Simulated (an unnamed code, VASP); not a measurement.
# Sn24O47 (V_O hop (2.9 A)) in two plane-wave programs

One calculation is typed for both programs; each brings its own data sets. How far apart do they land? The cell is taken from a series of runs on this material, whose earlier steps may have relaxed, scaled, displaced or heated it; both programs get it as it stands.

Method: plane waves, with VASP 6.6.1 beside it; r2SCAN, in the unnamed code.

### Step 1. The starting structure

The cell holds 71 atoms: 24 Sn and 47 O. Cell: a = 9.537 Å, b = 9.537 Å, c = 9.637 Å, α = 90.0°, β = 90.0°, γ = 90.0°. It derives from SnO2 (SnO2 (P4_2/mnm)). Nearest the centre at fractional (0.375, 0.472, 0.417): O32 at 1.35 Å, Sn22 at 1.63 Å, O52 at 2.28 Å, O38 at 2.61 Å, Sn24 at 2.68 Å, O36 at 2.69 Å, Sn3 at 2.76 Å, O29 at 2.77 Å. The cell carries charge +2.

### Step 2. VASP: single point, r2SCAN

A single point takes one fixed geometry, so differences don't come from the geometry; what else differs is listed under the comparison.

Lines of VASP's logs that name or quote its potential files are left out.

Contents of INCAR:

```
SYSTEM = Sn24O47
PREC = Accurate
ENCUT = 580
EDIFF = 1E-06
NELM = 120
ISMEAR = 0
SIGMA = 0.01
LREAL = Auto
ALGO = Normal
METAGGA = R2SCAN
LASPH = .TRUE.
NELECT = 616
NBANDS = 360
LORBIT = 11
LWAVE = .FALSE.
LCHARG = .FALSE.
ISIF = 2
ISYM = 0
GGA_COMPAT = .FALSE.
EFERMI = MIDGAP
LMIXTAU = .TRUE.
NCORE = 2
```

Contents of POSCAR:

```
Sn24O47
1.0
    9.5368018790      0.0000000000      0.0000000000
    0.0000000000      9.5368018790      0.0000000000
    0.0000000000      0.0000000000      9.6372846376
Sn O
24 47
Direct
    0.2369350198      0.2365339639      0.1518564708
    0.9960818274      0.9956853191      0.9974544652
    0.2370442054      0.2366470005      0.5140113753
    0.0004550285      0.0000449955      0.3329384233
    0.2522700220      0.2518737044      0.8329516620
    0.9961274870      0.9957206824      0.6684315613
    0.2492889427      0.7502276778      0.1668278601
    0.0006887120      0.5008785211      0.9992372927
    0.2493035475      0.7502836906      0.4991616669
    0.9997563125      0.5008588975      0.3329866517
    0.2512061452      0.7502248017      0.8329808581
    0.0007026186      0.5009463202      0.6667303554
    0.7506318705      0.2488915609      0.1668281179
    0.5012840270      0.0002881924      0.9992368106
    0.7506887639      0.2489035553      0.4991613303
    0.5012666806      0.9993512280      0.3329867938
    0.7506237119      0.2508064788      0.8329815463
    0.5013440898      0.0003089124      0.6667291071
    0.7545768801      0.7541671427      0.1643698296
    0.4982352532      0.4978339681      0.0008018141
    0.7545865617      0.7541779818      0.5016078246
    0.5168161153      0.5164359450      0.3330504597
    0.7445966711      0.7441947609      0.8329999902
    0.4983096351      0.4979075715      0.6652821890
    0.1041680031      0.4031019519      0.1689734572
    0.4034588215      0.1037159732      0.1689786489
    0.1483461253      0.1480029254      0.9894408016
    0.3446799019      0.3442298820      0.0021652836
    0.1042249841      0.4031594271      0.4969995518
    0.4035137211      0.1037793342      0.4969887076
    0.1624388757      0.1620702940      0.3329633329
    0.3973755447      0.5876532634      0.4938528250
    0.0976207406      0.4032778650      0.8329725780
    0.4036221947      0.0971674955      0.8329741387
    0.1483994066      0.1480494920      0.6763556586
    0.3447231585      0.3442717485      0.6637710331
    0.1010211523      0.9092045352      0.1663722282
    0.3970488818      0.5873024757      0.1722399026
    0.1543235467      0.6530491377      0.0004090637
    0.3489547376      0.8457899281      0.0013184344
    0.1010000188      0.9092008407      0.4995244368
    0.1503164568      0.6560168553      0.3330036427
    0.3495867117      0.8451963424      0.3329782000
    0.0949011018      0.8991213236      0.8329560874
    0.4017634031      0.5936701178      0.8330341347
    0.1543764553      0.6530466659      0.6655344008
    0.3488740252      0.8459607965      0.6646887675
    0.5877530392      0.3967112111      0.1722416667
    0.9095492758      0.1005634630      0.1663782725
    0.6534050158      0.1539706030      0.0004100606
    0.8462378060      0.3485031793      0.0013156915
    0.5881199011      0.3970412547      0.4938535476
    0.9095489765      0.1005351302      0.4995219426
    0.6563492103      0.1499820859      0.3330016872
    0.8456626276      0.3491183048      0.3329765226
    0.5941062264      0.4014116647      0.8330322803
    0.8994656110      0.0944464877      0.8329524159
    0.6533913647      0.1540314582      0.6655348963
    0.8464100229      0.3484203805      0.6646932025
    0.5971146809      0.9044735344      0.1659871730
    0.9048295827      0.5966545657      0.1659884119
    0.6510545814      0.6506987738      0.0040923999
    0.8452321443      0.8447773775      0.9969973149
    0.5970964311      0.9044113721      0.4999761432
    0.9047644015      0.5966399158      0.4999737750
    0.6618318072      0.6614812663      0.3329762367
    0.8494822270      0.8490127149      0.3329669255
    0.5964020354      0.9013852528      0.8329978381
    0.9017395748      0.5959511905      0.8330005552
    0.6511016421      0.6507559295      0.6619626802
    0.8452660770      0.8448001831      0.6689829834
```

Contents of KPOINTS:

```
Points of the shifted mesh
1
Reciprocal
 0.2500000000  0.2500000000  0.2500000000 1
```

Potentials, in the order of the species: Sn_d and O (PBE family, release 64).

On the command line:

```sh
$ mpirun -np 8 vasp_std
```

Numbers of over 12 decimals in the logs are rounded to 6 here.

The program printed:

```text
[banner, memory and clock lines left out]
running    8 mpi-ranks, on    1 nodes
[...]
|                                                                             |
|               ----> ADVICE to this user running VASP <----                  |
|                                                                             |
|     You enforced a specific xc type in the INCAR file but a different       |
|     [... a line on the potential file left out ...]
|     I HOPE YOU KNOW WHAT YOU ARE DOING!                                     |
|                                                                             |

 LDA part: xc-table for (None), standard interpolation
 POSCAR, INCAR and KPOINTS ok, starting setup
[...]
entering main loop
       N       E                     dE             d eps       ncg     rms          rms(c)
DAV:   1     0.141560373185E+05    0.14156E+05   -0.25055E+05   720   0.296E+03
DAV:   2     0.264998215914E+04   -0.11506E+05   -0.11047E+05   720   0.942E+02
DAV:   3    -0.740608304837E+03   -0.33906E+04   -0.31815E+04   760   0.377E+02
DAV:   4    -0.121521882153E+04   -0.47461E+03   -0.46438E+03   832   0.148E+02
DAV:   5    -0.123916106214E+04   -0.23942E+02   -0.23636E+02   856   0.328E+01BRMIX: very serious problems
 the old and the new charge density differ
 old charge density:   618.00000 new  616.00000
    0.528E+01
DAV:   6    -0.110014288911E+04    0.13902E+03   -0.18223E+02  1048   0.691E+01    0.236E+01
DAV:   7    -0.102320484240E+04    0.76938E+02   -0.40045E+01  1016   0.222E+01    0.116E+01
DAV:   8    -0.108206817163E+04   -0.58863E+02   -0.15005E+01   960   0.160E+01    0.557E+00
DAV:   9    -0.101130978168E+04    0.70758E+02   -0.92997E+00   920   0.901E+00    0.261E+00
[...]
DAV:  21    -0.101949686451E+04    0.15877E-04   -0.45823E-05   792   0.213E-02    0.777E-03
DAV:  22    -0.101949691564E+04   -0.51126E-04   -0.18530E-05   696   0.131E-02    0.448E-03
DAV:  23    -0.101949691562E+04    0.18321E-07   -0.44056E-06   656   0.565E-03
   1 F= -.10194969E+04 E0= -.10194969E+04  d E =0.000000E+00
```

Parts of OUTCAR (step 2):

```text
 POSITION                                       TOTAL-FORCE (eV/Angst)
 -----------------------------------------------------------------------------------
      2.25960      2.25578      1.46348         0.011939      0.011721     -0.046787
      9.49944      9.49565      9.61275         0.012476      0.011663     -0.044691
      2.26064      2.25686      4.95367         0.013705      0.014654      0.051435
      0.00434      0.00043      3.20862        -0.021755     -0.014251      0.005269
      2.40585      2.40207      8.02739        -0.051334     -0.051193     -0.004047
      9.49987      9.49599      6.44187         0.010001      0.010879      0.042652
      2.37742      7.15477      1.60777        -0.011202     -0.000094     -0.015448
      0.00657      4.77678      9.62993        -0.020165      0.016941     -0.020862
      2.37756      7.15531      4.81056        -0.011891     -0.003731      0.011253
      9.53448      4.77659      3.20909        -0.007850      0.036229      0.000442
      2.39570      7.15475      8.02767        -0.023180     -0.001033      0.000822
      0.00670      4.77743      6.42547        -0.016225      0.019101      0.015041
      7.15863      2.37363      1.60777        -0.004763     -0.014484     -0.019225
      4.78065      0.00275      9.62993         0.018562     -0.020751     -0.020438
[...]
-----------------------------------------------------------------------------------
    total drift:                               -0.065607     -0.008926     -0.014784

  FREE ENERGIE OF THE ION-ELECTRON SYSTEM (eV)
  ---------------------------------------------------
  free  energy   TOTEN  =     -1019.4969156207 eV

  energy  without entropy=    -1019.4969156207  energy(sigma->0) =    -1019.49691562
```

The run ends at a pressure of -4.64 GPa, with forces up to 0.087 eV/Å.

(Part 1 of 2 ends here.)

[Lines on the potential files, build, host, timing and source positions are cut from VASP's logs without a mark.]

[Logs are printed without paths, hosts, clocks, repeated set-up lines and the standing remarks that a program may print on its own settings, such as how far it seeks lower states.]

[Hosts, paths, dates, database ids (printed as entryN), source tags and the programs' standing remarks are cut or masked in the printed files.]

[VASP runs that did not converge can be left out without a line of their own.]
